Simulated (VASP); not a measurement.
# SrC2 (R-3m) in VASP: notebook, part 2 of 2

VASP 6.6.1. Earlier steps stand in the parts before.

## 3. QSGW0 quasiparticle levels, PBE

The input, POSCAR:

```
SrC2
1.0
    2.5173255999      1.4533786128      2.3066623887
   -2.5173255999      1.4533786128      2.3066623887
    0.0000000000     -2.9067572255      2.3066623887
Sr C
1 2
Direct
    0.0000000000      0.0000000000      0.0000000000
    0.4084420000      0.4084420000      0.4084420000
    0.5915580000      0.5915580000      0.5915580000
```

The input, INCAR.step1:

```
ALGO = Normal
EDIFF = 1E-8
ENCUT = 450
GGA = PE
ISMEAR = 0
LASPH = True
LCHARG = False
LREAL = False
LWAVE = True
NELM = 100
PREC = Accurate
SIGMA = 0.01
```

The input, INCAR.step2:

```
ALGO = Exact
EDIFF = 1E-8
ENCUT = 450
GGA = PE
ISMEAR = 0
ISTART = 1
LASPH = True
LCHARG = False
LOPTICS = True
LREAL = False
LWAVE = True
NBANDS = 179
NELM = 1
PREC = Accurate
SIGMA = 0.01
```

The input, INCAR.step3:

```
ALGO = QPGW0
EDIFF = 1E-8
ENCUT = 450
ENCUTGW = 100
GGA = PE
ISMEAR = 0
ISTART = 1
LASPH = True
LCHARG = False
LREAL = False
LWAVE = False
NBANDS = 179
NBANDSGW = 21
NELMGW = 4
NOMEGA = 48
PREC = Accurate
PRECFOCK = Fast
SIGMA = 0.01
```

The input, KPOINTS:

```
k-points
0
Gamma
  4 4 4
```

Potentials or basis: VASP PAW PBE potentials, release 64 (Sr_sv_GW, C_GW).

On the command line:

```bash
$ cat potpaw_PBE.64/Sr_sv_GW/POTCAR potpaw_PBE.64/C_GW/POTCAR > POTCAR
$ cp INCAR.step1 INCAR
$ mpirun -np 1 vasp_std > vasp.out
$ cp INCAR.step2 INCAR
$ mpirun -np 1 vasp_std > vasp.out
$ cp INCAR.step3 INCAR
$ mpirun -np 1 vasp_std > vasp.out
```

OUTCAR:

```text
EDIFF = 1E-8
   ENCUT = 450
   ENCUTGW = 100
   GGA = PE
   ISMEAR = 0
   ISTART = 1
   LASPH = True
   LREAL = False
   NELMGW = 4
   PREC = Accurate
   PRECFOCK = Fast

 ion  position               nearest neighbor table
   1  0.000  0.000  0.000-
   2  0.408  0.408  0.408-   3 1.27
   3  0.592  0.592  0.592-   2 1.27

  LATTYP: Found a trigonal (rhomboedric) cell.
 ALAT       =     3.7107854887
 COS(alpha) =     0.0795990013

  Lattice vectors:

 A1 = (   2.5173255999,   1.4533786128,   2.3066623887)
 A2 = (  -2.5173255999,   1.4533786128,   2.3066623887)
 A3 = (   0.0000000000,  -2.9067572255,   2.3066623887)

Analysis of symmetry for initial positions (statically):
=====================================================================
 Subroutine PRICEL returns:
 Original cell was already a primitive cell.

 Routine SETGRP: Setting up the symmetry group for a
 trigonal (rhombohedral) supercell.

 Subroutine GETGRP returns: Found 12 space group operations
 (whereof 12 operations were pure point group operations)
 out of a pool of 12 trial point group operations.

The static configuration has the point symmetry D_3d.

Analysis of symmetry for dynamics (positions and initial velocities):
=====================================================================
 Subroutine PRICEL returns:
 Original cell was already a primitive cell.

 Routine SETGRP: Setting up the symmetry group for a
 trigonal (rhombohedral) supercell.

 Subroutine GETGRP returns: Found 12 space group operations
 (whereof 12 operations were pure point group operations)
 out of a pool of 12 trial point group operations.

The dynamic configuration has the point symmetry D_3d.

 Subroutine INISYM returns: Found 12 space group operations
 (whereof 12 operations are pure point group operations),
 and found     1 'primitive' translations

[... 74 lines left out ...]
 SYSTEM =  unknown system
   PREC   = accura    normal or accurate (medium, high low for compatibility)
   ISTART =      1    job   : 0-new  1-cont  2-samecut
   ICHARG =      0    charge: 1-file 2-atom 10-const
   ISPIN  =      1    spin polarized calculation?
   LNONCOLLINEAR =      F non collinear calculations
   LSORBIT =      F    spin-orbit coupling
   LASPH  =      T    aspherical Exc in radial PAW
   ENCUT  =  450.0 eV  33.07 Ry    5.75 a.u.   6.42  6.42  6.42*2*pi/ulx,y,z
   NELM   =     60;   NELMIN=  2; NELMDL=  0     # of ELM steps
   EDIFF  = 0.1E-07   stopping-criterion for ELM
   LREAL  =      F    real-space projection
   EDIFFG = 0.1E-06   stopping-criterion for IOM
   NSW    =      0    number of steps for IOM
   IBRION =     -1    ionic relax: 0-MD 1-quasi-New 2-CG
   NFREE  =      0    steps in history (QN), initial steepest desc. (CG)
   ISIF   =      0    stress and relaxation
   ISYM   =      3    0-nonsym 1-usesym 2-fastsym
   POTIM  = 0.5000    time-step for ionic-motion
   TEBEG  =    0.0;   TEEND  =   0.0 temperature during run
   PSTRESS=    0.0 pullay stress
   NELECT =      18.0000    total number of electrons
   NUPDOWN=      -1.0000    fix difference up-down
   EMIN   =  10.00;   EMAX   =-10.00  energy-range for DOS
   EFERMI =   0.00;   METHOD = LEGACY
   ISMEAR =     0;   SIGMA  =   0.01  broadening in eV -4-tet -1-fermi 0-gaus
   EFERMI_NEDOS =   21; number of points for ismear=-14 and -15
   IALGO  =     38    algorithm
   IMIX   =      4    mixing-type and parameters
     AMIX     =   0.40;   BMIX     =  1.00
     AMIX_MAG =   1.60;   BMIX_MAG =  1.00
  volume/ion in A,a.u.               =      16.88       113.90
  Fermi-wavevector in a.u.,A,eV,Ry     =   1.159706  2.191526 18.298716  1.344918
  Thomas-Fermi vector in A             =   2.296296
   LORBIT       =      0    0 simple, 1 ext, 2 COOP (PROOUT), +10 PAW based schemes
   GGA     = PE    functional components
   LHFCALC =     T    Hartree Fock is set to
   PRECFOCK=fast      Normal, Fast or Accurate (Low or Medium for compatibility)
   ENCUT4O =  -1.0   cutoff for four orbital integrals eV
   NKREDX  =     1    reduce k-point grid by
   NKREDY  =     1    reduce k-point grid by
   NKREDZ  =     1    reduce k-point grid by
   AEXX    =    1.0000 exact exchange contribution
   HFSCREEN=    0.0000 screening length (either q_TF or 0.3 A-1)
   HFSCREENC=   0.0000 screening length for correlation (either q_TF or 0.3 A-1)
   ENCUTFOCK=  -1.0 apply spherical cutoff to Coloumb kernel
   IVDW    =     0    specifies the selected vdW correction
   LEPSILON=     F    determine dielectric tensor
   LRPA    =     F    only Hartree local field effects (RPA)
   LRPAFORCE           =     F    calculate RPA forces
   ENCUTGW             = 100.0    cutoff for response function in eV
   ENCUTGWSOFT         =  80.0    soft cutoff for Coulomb kernel in GW response function in eV
   ENCUTLF             =  -1.0    cutoff for local field effects
   NELMGW              =     4    number of iterations in solving QP/BSE equation
   NELMHF              =     1    number of iterations in the inner HF iteration
   NKREDLFX            =     1    NKREDLFY  =   1   NKREDLFZ  =   1
 non-spin polarized calculation
 Gauss-broadening in eV      SIGMA  =   0.01
  energy-cutoff  :      450.00
  volume of cell :       50.64
 maximum number of plane-waves:      1112
 NGX is ok and might be reduce to    28
  NGX = 14; NGY = 14; NGZ = 14
   NGX = 13   NGY = 13   NGZ = 13
 maximum number of plane-waves:       119
 NGX is ok and might be reduce to    14

 QP shifts <psi_nk| G(iteration)W_0 |psi_nk>: iteration 1
 for sc-GW calculations column KS-energies equals QP-energies in previous step
 and V_xc(KS)=  KS-energies - (<T + V_ion + V_H > + <T+V_H+V_ion>^1  + <V_x>^1)

 k-point   1 :       0.0000    0.0000    0.0000
  band No.  KS-energies  QP-energies   sigma(KS)   V_xc(KS)     V^pw_x(r,r')   Z            occupation Imag(sigma)

      1     -31.0063     -32.2261     -19.3802     -17.4329     -28.9443       0.6265       2.0000       1.0305
      2     -12.8800     -14.8784     -19.2805     -16.6641     -23.1085       0.7638       2.0000       0.2880
      3     -12.8800     -14.8784     -19.2805     -16.6641     -23.1085       0.7638       2.0000       0.2880
      4     -12.7842     -14.8047     -19.3453     -16.7179     -23.2095       0.7690       2.0000       0.3152
      5      -9.7914     -11.0101     -16.9361     -15.2668     -24.2184       0.7300       2.0000       1.5907
      6       0.5026      -0.3099     -15.1933     -14.0569     -18.6123       0.7149       2.0000       0.2802
[... 1631 lines left out ...]
     19      15.2192      15.2108      15.2065      15.2023       0.7507       0.0000
     20      15.8497      15.8503      15.8444      15.8431       0.7979       0.0000

     21      21.0797      21.0797      21.0797      21.0797       1.0000       0.0000
```

It took 32 min on 1 thread of AMD EPYC 9R45 (Zen 5), shared host; peak memory 1.1 GiB.

Results:

* Band gap on the k mesh, mean-field level: 1.84 eV, indirect (least direct gap 2.55 eV)
* Quasiparticle gap: 3.60 eV
* Least direct quasiparticle gap: 4.43 eV

Quasiparticle gap after each update of the energies (eV): 3.24, 3.49, 3.57, 3.60

Caveat: the k mesh is coarse (spacing up to 0.43 Å⁻¹), so the values aren't converged; bands, screening cutoff and mesh are small and nothing is extrapolated, so the quasiparticle values aren't converged.
